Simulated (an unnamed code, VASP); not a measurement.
# TiFe: VASP beside the unnamed code

One calculation is typed for both programs; each brings its own data sets and cutoff. How far apart do they land? The cell comes out of the VASP series on this material, whose earlier steps may have relaxed, scaled or displaced it; both programs get it as it stands.

Calculated with the unnamed code; plane waves, with VASP 6.6.1 beside it; relaxation of cell and atoms at PBEsol and relaxation of cell and atoms at LDA.

**1. Set-up**

The structure is cubic, space group Pm-3m (No. 221). Conventional cell: a = 2.913 Å, b = 2.913 Å, c = 2.913 Å, α = 90.00°, β = 90.00°, γ = 90.00°. Fe has 8 Ti at 2.52 Å nearest. Nearest to Ti lie 8 Fe at 2.52 Å. Farther neighbours are not listed.

As a file:

```
Fe Ti
1.0
     2.91333    0.00000    0.00000
     0.00000    2.91333    0.00000
     0.00000    0.00000    2.91333
Fe Ti
1 1
Direct
  0.00000 0.00000 0.00000
  0.50000 0.50000 0.50000
```

**2. VASP: relaxation of cell and atoms, PBEsol**

The relaxed volume is the usual yardstick between codes: its relative difference is about their pressure difference at one cell divided by the bulk modulus.

Lines of VASP's logs that name or quote its potential files are left out.

Input file INCAR:

```
SYSTEM = TiFe
PREC = Accurate
ENCUT = 450
EDIFF = 1E-06
NELM = 100
ISMEAR = 1
SIGMA = 0.15
LREAL = .FALSE.
ALGO = Normal
GGA = PS
NBANDS = 20
ISPIN = 2
MAGMOM = 3 1
LASPH = .TRUE.
LMAXMIX = 4
LORBIT = 11
LWAVE = .FALSE.
LCHARG = .FALSE.
KPAR = 4
IBRION = 2
NSW = 50
ISIF = 3
EDIFFG = -0.006
```

Input file POSCAR:

```
TiFe
1.0
    2.9133323054      0.0000000000      0.0000000000
    0.0000000000      2.9133323054      0.0000000000
    0.0000000000      0.0000000000      2.9133323054
Fe Ti
1 1
Direct
    0.0000000000      0.0000000000      0.0000000000
    0.5000000000      0.5000000000      0.5000000000
```

Input file KPOINTS:

```
Automatic mesh
0
Gamma
16 16 16
0 0 0
```

PAW data sets: Fe and Ti_sv (PBE family, release 64).

Started as:

```bash
mpirun -np 4 vasp_std
```

Numbers of over 12 decimals in the logs are rounded to 6 here.

Log:

```text
[banner, memory and clock lines left out]
running    4 mpi-ranks, on    1 nodes
 distrk:  each k-point on    1 cores,    4 groups
 distr:  one band on    1 cores,    1 groups

 POSCAR found type information on POSCAR FeTi
 POSCAR found :  2 types and       2 ions
|                                                                             |
|               ----> ADVICE to this user running VASP <----                  |
|                                                                             |
|     You enforced a specific xc type in the INCAR file but a different       |
|     [... a line on the potential file left out ...]
|     I HOPE YOU KNOW WHAT YOU ARE DOING!                                     |
|                                                                             |

 LDA part: xc-table for (Slater+PW92), standard interpolation
 POSCAR, INCAR and KPOINTS ok, starting setup
 FFT: planning ... GRIDC
 FFT: planning ... GRID_SOFT
 FFT: planning ... GRID
 WAVECAR not read
 entering main loop
       N       E                     dE             d eps       ncg     rms          rms(c)
DAV:   1     0.157312439119E+03    0.15731E+03   -0.91167E+03 13792   0.119E+03
DAV:   2    -0.592947547351E+01   -0.16324E+03   -0.15563E+03 13272   0.302E+02
DAV:   3    -0.190229128447E+02   -0.13093E+02   -0.12753E+02 20080   0.820E+01
DAV:   4    -0.195339537034E+02   -0.51104E+00   -0.50813E+00 15724   0.131E+01
DAV:   5    -0.195476124964E+02   -0.13659E-01   -0.13655E-01 15704   0.217E+00    0.203E+01
DAV:   6    -0.209618898821E+02   -0.14143E+01   -0.18229E+01 14828   0.538E+01    0.171E+01
DAV:   7    -0.192064161523E+02    0.17555E+01   -0.22205E+01 16916   0.438E+01    0.132E+01
DAV:   8    -0.182362745915E+02    0.97014E+00   -0.44054E+00 16984   0.184E+01    0.330E+00
DAV:   9    -0.182140389706E+02    0.22236E-01   -0.12142E-01 17644   0.316E+00    0.207E+00
DAV:  10    -0.182199959475E+02   -0.59570E-02   -0.89239E-02 17528   0.253E+00    0.970E-01
DAV:  11    -0.182185437041E+02    0.14522E-02   -0.10344E-02 16420   0.103E+00    0.255E-01
DAV:  12    -0.182188740305E+02   -0.33033E-03   -0.11959E-03 16460   0.297E-01    0.122E-01
DAV:  13    -0.182187707085E+02    0.10332E-03   -0.20230E-04 18024   0.110E-01    0.557E-02
DAV:  14    -0.182187541377E+02    0.16571E-04   -0.18275E-05 17240   0.339E-02    0.206E-02
DAV:  15    -0.182187526835E+02    0.14542E-05   -0.46637E-06 13568   0.181E-02    0.133E-02
DAV:  16    -0.182187523625E+02    0.32103E-06   -0.14407E-06  8616   0.102E-02
   1 F= -.18218752E+02 E0= -.18219133E+02  d E =-.182188E+02  mag=    -0.0000
 curvature:   0.00 expect dE= 0.000E+00 dE for cont linesearch  0.000E+00
 trial: gam= 0.00000 g(F)=  0.000E+00 g(S)=  0.698E-04 ort = 0.000E+00 (trialstep = 0.100E+01)
 search vector abs. value=  0.698E-04
 bond charge predicted
       N       E                     dE             d eps       ncg     rms          rms(c)
DAV:   1    -0.182199695477E+02   -0.12169E-02   -0.21825E-02 16068   0.196E+00    0.329E-01
DAV:   2    -0.182202519624E+02   -0.28241E-03   -0.11529E-02 15104   0.123E+00    0.469E-01
DAV:   3    -0.182189767197E+02    0.12752E-02   -0.10375E-02 17728   0.945E-01    0.195E-01
DAV:   4    -0.182187073792E+02    0.26934E-03   -0.83993E-04 19964   0.247E-01    0.318E-02
DAV:   5    -0.182187240317E+02   -0.16653E-04   -0.34931E-05 18384   0.323E-02    0.271E-02
DAV:   6    -0.182187398537E+02   -0.15822E-04   -0.38140E-05 21220   0.246E-02    0.134E-02
DAV:   7    -0.182187417992E+02   -0.19455E-05   -0.35997E-06 13384   0.132E-02    0.342E-03
DAV:   8    -0.182187418950E+02   -0.95768E-07   -0.30129E-07  8096   0.334E-03
   2 F= -.18218742E+02 E0= -.18219126E+02  d E =0.104675E-04  mag=     0.0000
 trial-energy change:    0.000010  1 .order    0.000005   -0.000070    0.000079
 step:   0.4125(harm=  0.4679)  dis= 0.00000  next Energy=   -18.218766 (dE=-0.140E-04)
 bond charge predicted
       N       E                     dE             d eps       ncg     rms          rms(c)
DAV:   1    -0.182191950250E+02   -0.45323E-03   -0.75356E-03 16092   0.115E+00    0.193E-01
DAV:   2    -0.182192808046E+02   -0.85780E-04   -0.39545E-03 15144   0.719E-01    0.272E-01
DAV:   3    -0.182188537615E+02    0.42704E-03   -0.35804E-03 17800   0.554E-01    0.116E-01
DAV:   4    -0.182187581398E+02    0.95622E-04   -0.29841E-04 19788   0.147E-01    0.181E-02
DAV:   5    -0.182187633657E+02   -0.52258E-05   -0.11944E-05 18260   0.202E-02    0.160E-02
DAV:   6    -0.182187679497E+02   -0.45840E-05   -0.13574E-05 20072   0.150E-02    0.752E-03
DAV:   7    -0.182187683260E+02   -0.37630E-06   -0.12161E-06 11484   0.776E-03
   3 F= -.18218768E+02 E0= -.18219150E+02  d E =-.159635E-04  mag=     0.0000
 curvature:  -0.23 expect dE=-0.740E-06 dE for cont linesearch -0.740E-06
 trial: gam= 0.00000 g(F)=  0.259E-64 g(S)=  0.320E-05 ort =-0.149E-04 (trialstep = 0.882E+00)
 search vector abs. value=  0.320E-05
 reached required accuracy - stopping structural energy minimisation
```

Parts of OUTCAR (step 2):

```text
ion  position               nearest neighbor table
   1  0.000  0.000  0.000-   2 2.52   2 2.52   2 2.52   2 2.52   2 2.52   2 2.52   2 2.52   2 2.52

  LATTYP: Found a simple cubic cell.
 ALAT       =     2.9133323054

 Subroutine GETGRP returns: Found 48 space group operations
 (whereof 48 operations were pure point group operations)

The static configuration has the point symmetry O_h .

 Found    165 irreducible k-points:

   k-points           NKPTS =    165   k-points in BZ     NKDIM =    165   number of bands    NBANDS=     20

   dimension x,y,z NGX =    20 NGY =   20 NGZ =   20
   dimension x,y,z NGXF=    40 NGYF=   40 NGZF=   40

   ENCUT  =  450.0 eV  33.07 Ry    5.75 a.u.   5.04  5.04  5.04*2*pi/ulx,y,z

   NELECT =      20.0000    total number of electrons

 k-points in reciprocal lattice and weights: Automatic mesh
   0.00000000  0.00000000  0.00000000       0.000
   0.06250000  0.00000000  0.00000000       0.001
   0.12500000  0.00000000  0.00000000       0.001
   0.18750000  0.00000000  0.00000000       0.001
   0.25000000  0.00000000  0.00000000       0.001
   0.31250000  0.00000000  0.00000000       0.001
   0.37500000  0.00000000  0.00000000       0.001
   0.43750000  0.00000000  0.00000000       0.001
   0.50000000  0.00000000  0.00000000       0.001
[...]
0.50000000  0.50000000  0.43750000       0.001
   0.50000000  0.50000000  0.50000000       0.000

 average (electrostatic) potential at core
       1 -40.2426       2 -71.7084

 E-fermi :   8.8070

 spin component 1
 k-point     1 :       0.0000    0.0000    0.0000
  band No.  band energies     occupation
    ...
      6       4.8212      1.00000
      7       4.8212      1.00000
      8       7.7527      1.00000
      9       7.7527      1.00000
     10       7.7527      1.00000
     11      10.1254     -0.00000
     12      10.1254     -0.00000
     13      12.1775      0.00000
     14      12.1775      0.00000
     15      12.1775      0.00000
    ...

 k-point     2 :       0.0625    0.0000    0.0000
  band No.  band energies     occupation
    ...
      6       4.8616      1.00000
      7       4.8672      1.00000
      8       7.7465      1.00000
      9       7.7465      1.00000
     10       7.7715      1.00000
     11      10.0733     -0.00000
     12      10.1455     -0.00000
     13      12.0492      0.00000
     14      12.0492      0.00000
     15      12.1533      0.00000
    ...

 k-point     3 :       0.1250    0.0000    0.0000
  band No.  band energies     occupation
    ...
      6       4.9816      1.00000
      7       4.9968      1.00000
      8       7.7296      1.00000
      9       7.7296      1.00000
     10       7.8260      1.00000
     11       9.9197     -0.00000
     12      10.2002     -0.00000
     13      11.7123     -0.00000
     14      11.7123     -0.00000
     15      12.0833      0.00000
    ...

 k-point     4 :       0.1875    0.0000    0.0000
  band No.  band energies     occupation
    ...
      6       5.1769      1.00000
      7       5.1850      1.00000
      8       7.7088      1.00000
      9       7.7088      1.00000
     10       7.9112      1.00000
     11       9.6731     -0.00000
     12      10.2686     -0.00000
     13      11.2662     -0.00000
     14      11.2662     -0.00000
     15      11.9751      0.00000
    ...

 k-point     5 :       0.2500    0.0000    0.0000
  band No.  band energies     occupation
    ...
      6       5.3902      1.00000
      7       5.4394      1.00000
      8       7.6912      1.00000
      9       7.6912      1.00000
     10       8.0177      1.00000
     11       9.3485     -0.00000
     12      10.3086     -0.00000
     13      10.7992     -0.00000
     14      10.7992     -0.00000
     15      11.8413      0.00000
    ...

 k-point     6 :       0.3125    0.0000    0.0000
  band No.  band energies     occupation
    ...
      6       5.5530      1.00000
      7       5.7552      1.00000
      8       7.6831      1.00000
      9       7.6831      1.00000
     10       8.1321      1.00000
     11       8.9690     -0.03154
     12      10.2577     -0.00000
     13      10.3732     -0.00000
     14      10.3732     -0.00000
     15      11.6996     -0.00000
    ...

  Total        0.0066475      0.0066475      0.0066475      0.0000000     -0.0000000      0.0000000
  in kB        0.4311262      0.4311262      0.4311262      0.0000000     -0.0000000      0.0000000
  external PRESSURE =       0.4311262 kB  Pullay stress =       0.0000000 kB

  energy-cutoff  :      450.00
  volume of cell :       24.70
      direct lattice vectors                 reciprocal lattice vectors
     2.912432187  0.000000000 -0.000000000     0.343355634 -0.000000000  0.000000000
     0.000000000  2.912432187  0.000000000    -0.000000000  0.343355634 -0.000000000
     0.000000000  0.000000000  2.912432187     0.000000000 -0.000000000  0.343355634

 POSITION                                       TOTAL-FORCE (eV/Angst)
 -----------------------------------------------------------------------------------
      0.00000      0.00000      0.00000        -0.000000     -0.000000      0.000000
      1.45622      1.45622      1.45622         0.000000      0.000000      0.000000
 -----------------------------------------------------------------------------------
    total drift:                                0.000000      0.000000      0.000000

  FREE ENERGIE OF THE ION-ELECTRON SYSTEM (eV)
  ---------------------------------------------------
  free  energy   TOTEN  =       -18.2187683260 eV

  energy  without entropy=      -18.2199135228  energy(sigma->0) =      -18.21915006

 reached required accuracy - stopping structural energy minimisation

 total charge
# of ion       s       p       d       tot
------------------------------------------
    1        0.531   0.518   6.414   7.464
    2        2.276   6.220   1.940  10.436
--------------------------------------------------
tot          2.807   6.738   8.354  17.900

 magnetization (x)
# of ion       s       p       d       tot
------------------------------------------
    1        0.000   0.000   0.000   0.000
    2        0.000  -0.000  -0.000  -0.000
--------------------------------------------------
tot          0.000   0.000   0.000   0.000

[... 1 further part left out ...]
```

CONTCAR:

```
TiFe
   1.00000000000000
     2.9124321866797742    0.0000000000000000   -0.0000000000000000
     0.0000000000000000    2.9124321866797742    0.0000000000000000
     0.0000000000000000    0.0000000000000000    2.9124321866797742
  Fe              Ti
     1     1
Direct
     0.0000000000000000    0.0000000000000000    0.0000000000000000
     0.5000000000000000    0.5000000000000000    0.5000000000000000
```

The moments of the start collapse, so the state is non-magnetic; other starts or orders were not tried.

(Continued in part 2 of 2.)

[Lines on the potential files, build, host, timing and source positions are cut from VASP's logs without a mark.]

[Logs are printed without paths, hosts, clocks, repeated set-up lines and the standing remarks that a program may print on its own settings, such as how far it seeks lower states.]

[Hosts, paths, dates, database ids (printed as entryN), source tags and the programs' standing remarks are cut or masked in the printed files.]
